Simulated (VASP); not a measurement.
# InAg3 (Pm-3m) in VASP: single point with PBEsol

Aim: the single point of InAg3 with PBEsol.

Everything below comes from runs of VASP 6.6.1. Logs are shortened: lines on timing, memory, paths and dates and some standing lists are left out, and cuts for length are marked.

## 1. The undisturbed crystal

The structure is cubic, space group Pm-3m (No. 221). The conventional cell has a = 4.144 Å, b = 4.144 Å, c = 4.144 Å, α = 90.00°, β = 90.00°, γ = 90.00°. In (site symmetry m-3m) has 12 Ag at 2.93 Å as nearest neighbours. Ag (site symmetry 4/mmm) has 4 In at 2.93 Å and 8 Ag at 2.93 Å as nearest neighbours.

## 2. Single point, PBEsol (volume scaled by 1.04)

Input file INCAR:

```
SYSTEM = InAg3
PREC     = Accurate       ! precision mode
ENCUT    = 520            ! plane-wave cutoff, eV
EDIFF    = 1E-6           ! SCF threshold, eV
ISMEAR   = -1             ! smearing method
SIGMA    = 0.05           ! smearing width, eV
LREAL    = .FALSE.        ! projectors in reciprocal space
LASPH    = .TRUE.         ! aspherical terms in the spheres
NELM     = 60             ! most SCF steps
ALGO     = Normal         ! electronic algorithm
ISIF     = 2              ! what is computed and relaxed
LWAVE    = .FALSE.        ! write WAVECAR
LCHARG   = .TRUE.         ! write CHGCAR
GGA      = PS             ! functional
LELF     = .TRUE.         ! ELF
LVHAR    = .TRUE.       
NBANDS   = 31             ! bands
```

Input file KPOINTS:

```
regular mesh
0
G
  9 9 9
  0 0 0
```

Input file POSCAR:

```
InAg3
1.0
    4.1985325694      0.0000000000      0.0000000000
    0.0000000000      4.1985325694      0.0000000000
    0.0000000000      0.0000000000      4.1985325694
In Ag
1 3
Direct
    0.0000000000      0.0000000000      0.0000000000
    0.0000000000      0.5000000000      0.5000000000
    0.5000000000      0.0000000000      0.5000000000
    0.5000000000      0.5000000000      0.0000000000
```

Potentials or basis: VASP PAW PBE potentials, release 64 (In_d, Ag).

Started as:

```
cat potpaw_PBE.64/In_d/POTCAR potpaw_PBE.64/Ag/POTCAR > POTCAR
mpirun -np 1 vasp_std > vasp.out
```

OUTCAR:

```text
SYSTEM = InAg3
   PREC = Accurate
   ENCUT = 520
   EDIFF = 1E-6
   ISMEAR = -1
   LREAL = .FALSE.
   LASPH = .TRUE.
   NELM = 60
   ISIF = 2
   GGA = PS

 ion  position               nearest neighbor table
   1  0.000  0.000  0.000-   2 2.97   3 2.97   4 2.97   2 2.97   3 2.97   2 2.97   4 2.97   2 2.97
                             3 2.97   4 2.97   3 2.97   4 2.97
   2  0.000  0.500  0.500-   1 2.97   3 2.97   4 2.97   1 2.97   4 2.97   1 2.97   3 2.97   1 2.97
                             3 2.97   4 2.97   4 2.97   3 2.97
   3  0.500  0.000  0.500-   1 2.97   2 2.97   4 2.97   1 2.97   4 2.97   2 2.97   4 2.97   4 2.97
                             1 2.97   2 2.97   1 2.97   2 2.97
   4  0.500  0.500  0.000-   1 2.97   2 2.97   3 2.97   2 2.97   3 2.97   1 2.97   3 2.97   3 2.97
                             1 2.97   2 2.97   2 2.97   1 2.97

  LATTYP: Found a simple cubic cell.
 ALAT       =     4.1985325694

  Lattice vectors:

 A1 = (   4.1985325694,   0.0000000000,   0.0000000000)
 A2 = (   0.0000000000,   4.1985325694,   0.0000000000)
 A3 = (   0.0000000000,   0.0000000000,   4.1985325694)

Analysis of symmetry for initial positions (statically):
=====================================================================
 Subroutine PRICEL returns:
 Original cell was already a primitive cell.

 Routine SETGRP: Setting up the symmetry group for a
 simple cubic supercell.

 Subroutine GETGRP returns: Found 48 space group operations
 (whereof 48 operations were pure point group operations)
 out of a pool of 48 trial point group operations.

The static configuration has the point symmetry O_h .

Analysis of symmetry for dynamics (positions and initial velocities):
=====================================================================
 Subroutine PRICEL returns:
 Original cell was already a primitive cell.

 Routine SETGRP: Setting up the symmetry group for a
 simple cubic supercell.

 Subroutine GETGRP returns: Found 48 space group operations
 (whereof 48 operations were pure point group operations)
 out of a pool of 48 trial point group operations.

The dynamic configuration has the point symmetry O_h .

 Subroutine INISYM returns: Found 48 space group operations
 (whereof 48 operations are pure point group operations),
 and found     1 'primitive' translations

----------------------------------------------------------------------------------------

                                     Primitive cell

  volume of cell :      74.0104

  direct lattice vectors                    reciprocal lattice vectors
[... 89 lines left out ...]
   ENCUT  =  520.0 eV  38.22 Ry    6.18 a.u.   7.81  7.81  7.81*2*pi/ulx,y,z
   NELM   =     60;   NELMIN=  2; NELMDL= -5     # of ELM steps
   EDIFF  = 0.1E-05   stopping-criterion for ELM
   LREAL  =      F    real-space projection
   EDIFFG = 0.1E-04   stopping-criterion for IOM
   NSW    =      0    number of steps for IOM
   IBRION =     -1    ionic relax: 0-MD 1-quasi-New 2-CG
   NFREE  =      0    steps in history (QN), initial steepest desc. (CG)
   ISIF   =      2    stress and relaxation
   ISYM   =      2    0-nonsym 1-usesym 2-fastsym
   POTIM  = 0.5000    time-step for ionic-motion
   TEBEG  =    0.0;   TEEND  =   0.0 temperature during run
   PSTRESS=    0.0 pullay stress
   NELECT =      46.0000    total number of electrons
   NUPDOWN=      -1.0000    fix difference up-down
   EMIN   =  10.00;   EMAX   =-10.00  energy-range for DOS
   EFERMI =   0.00;   METHOD = LEGACY
   ISMEAR =    -1;   SIGMA  =   0.05  broadening in eV -4-tet -1-fermi 0-gaus
   EFERMI_NEDOS =   21; number of points for ismear=-14 and -15
   IALGO  =     38    algorithm
   IMIX   =      4    mixing-type and parameters
     AMIX     =   0.40;   BMIX     =  1.00
     AMIX_MAG =   1.60;   BMIX_MAG =  1.00
  volume/ion in A,a.u.               =      18.50       124.86
  Fermi-wavevector in a.u.,A,eV,Ry     =   1.397108  2.640151 26.557350  1.951910
  Thomas-Fermi vector in A             =   2.520396
   LORBIT       =      0    0 simple, 1 ext, 2 COOP (PROOUT), +10 PAW based schemes
   GGA     = PS    functional components
   LHFCALC =     F    Hartree Fock is set to
   AEXX    =    0.0000 exact exchange contribution
   IVDW    =     0    specifies the selected vdW correction
   LEPSILON=     F    determine dielectric tensor
   LRPA    =     F    only Hartree local field effects (RPA)
 non-spin polarized calculation
  energy-cutoff  :      520.00
  volume of cell :       74.01
 maximum number of plane-waves:      2011
 NGX is ok and might be reduce to    32
   NGX = 15   NGY = 15   NGZ = 15

 number of electron      46.0000043 magnetization

 Free energy of the ion-electron system (eV)
  ---------------------------------------------------
  ext. energy  EPLUGINS =         0.00000000
  ---------------------------------------------------
  free energy    TOTEN  =       -13.08857721 eV

  energy without entropy =      -13.06964972  energy(sigma->0) =      -13.07911346

 E-fermi :   8.6819     XC(G=0): -12.0125

 val. band max:        8.6773899323   @ k =   0.2222   0.1111   0.1111
 cond. band min:       8.7080084605   @ k =   0.4444   0.3333   0.1111
 fundamental gap:      0.0306185282
 Fermi energy:         8.6818744291

 k-point     1 :       0.0000    0.0000    0.0000
  band No.  band energies     occupation
      1      -6.0170      2.00000
      2      -6.0170      2.00000
      3      -5.9846      2.00000
      4      -5.9846      2.00000
      5      -5.9846      2.00000
      6      -0.5318      2.00000
[... 805 lines left out ...]
     30      16.9715      0.00000
     31      18.3415      0.00000

 [... further k-points ...]
[... 5 lines left out ...]
  --------------------------------------------------------------------------------------
  -------------------------------------------------------------------------------------
  Total       -1.8000019     -1.8000019     -1.8000019      0.0000000      0.0000000     -0.0000000
  in kB      -38.9664619    -38.9664619    -38.9664619      0.0000000      0.0000000     -0.0000000
  external PRESSURE =     -38.9664619 kB  Pullay stress =       0.0000000 kB

 VOLUME and BASIS-vectors are now :
 -----------------------------------------------------------------------------
  energy-cutoff  :      520.00
  volume of cell :       74.01
      direct lattice vectors                 reciprocal lattice vectors
     4.198532569  0.000000000  0.000000000     0.238178455  0.000000000  0.000000000
     0.000000000  4.198532569  0.000000000     0.000000000  0.238178455  0.000000000
     0.000000000  0.000000000  4.198532569     0.000000000  0.000000000  0.238178455

 POSITION                                       TOTAL-FORCE (eV/Angst)
 -----------------------------------------------------------------------------------
      0.00000      0.00000      0.00000         0.000000      0.000000      0.000000
      0.00000      2.09927      2.09927         0.000000      0.000000      0.000000
      2.09927      0.00000      2.09927         0.000000      0.000000      0.000000
      2.09927      2.09927      0.00000         0.000000      0.000000      0.000000
 -----------------------------------------------------------------------------------
    total drift:                                0.000000     -0.000000     -0.000000

  FREE ENERGIE OF THE ION-ELECTRON SYSTEM (eV)
  ---------------------------------------------------
  free  energy   TOTEN  =       -13.0885772059 eV

  energy  without entropy=      -13.0696497232  energy(sigma->0) =      -13.07911346
```

OSZICAR:

```text
N       E                     dE             d eps       ncg     rms          rms(c)
DAV:   1     0.393599955065E+03    0.39360E+03   -0.22104E+04  2201   0.178E+03
DAV:   2     0.113278738950E+02   -0.38227E+03   -0.35827E+03  2254   0.436E+02
DAV:   3    -0.137948072079E+02   -0.25123E+02   -0.24621E+02  2450   0.115E+02
DAV:   4    -0.143910018450E+02   -0.59619E+00   -0.59571E+00  2534   0.161E+01
DAV:   5    -0.144151021379E+02   -0.24100E-01   -0.24099E-01  3132   0.338E+00    0.969E+00
DAV:   6    -0.131488116422E+02    0.12663E+01   -0.45341E+00  2366   0.178E+01    0.599E+00
DAV:   7    -0.131072089429E+02    0.41603E-01   -0.92695E-02  2772   0.344E+00    0.336E+00
DAV:   8    -0.130894364935E+02    0.17772E-01   -0.18050E-02  3004   0.150E+00    0.351E-01
DAV:   9    -0.130885732107E+02    0.86328E-03   -0.31979E-03  2909   0.752E-01    0.143E-01
DAV:  10    -0.130885768924E+02   -0.36817E-05   -0.19651E-04  2464   0.105E-01    0.422E-02
DAV:  11    -0.130885772059E+02   -0.31355E-06   -0.99979E-06  2409   0.344E-02
   1 F= -.13088577E+02 E0= -.13079113E+02  d E =-.189275E-01
```

stdout:

```text
POSCAR found type information on POSCAR InAg
 POSCAR found :  2 types and       4 ions
 scaLAPACK will be used
 -----------------------------------------------------------------------------
|                                                                             |
|                                                                             |
|     You enforced a specific xc type in the INCAR file but a different       |
|     I HOPE YOU KNOW WHAT YOU ARE DOING!                                     |
|                                                                             |
 -----------------------------------------------------------------------------

 LDA part: xc-table for (Slater+PW92), standard interpolation
 POSCAR, INCAR and KPOINTS ok, starting setup
 FFT: planning ... GRIDC
 FFT: planning ... GRID_SOFT
 FFT: planning ... GRID
 WAVECAR not read
 entering main loop
```

Wall time 50 s (1 thread of Intel Xeon Platinum 8488C (Sapphire Rapids), shared host); peak memory 0.21 GiB.

What came out:

| Quantity | Value |
| --- | --- |
| Free energy | -13.0886 eV |
| Pressure | -3.9 GPa |
| Band gap on the k mesh | none (metal or under the smearing width) |

Levels at points of the mesh, in eV from the Fermi level:
| k point | band 20 | band 21 | band 22 | band 23 | band 24 | band 25 | band 26 | band 27 |
| --- | --- | --- | --- | --- | --- | --- | --- | --- |
| (0.00, 0.00, 0.00) | -3.31 | -3.31 | -0.25 | -0.25 | -0.25 | 2.73 | 4.50 | 4.50 |

Caveat: the PAW data sets were made with another functional, which shifts forces and pressure a little.
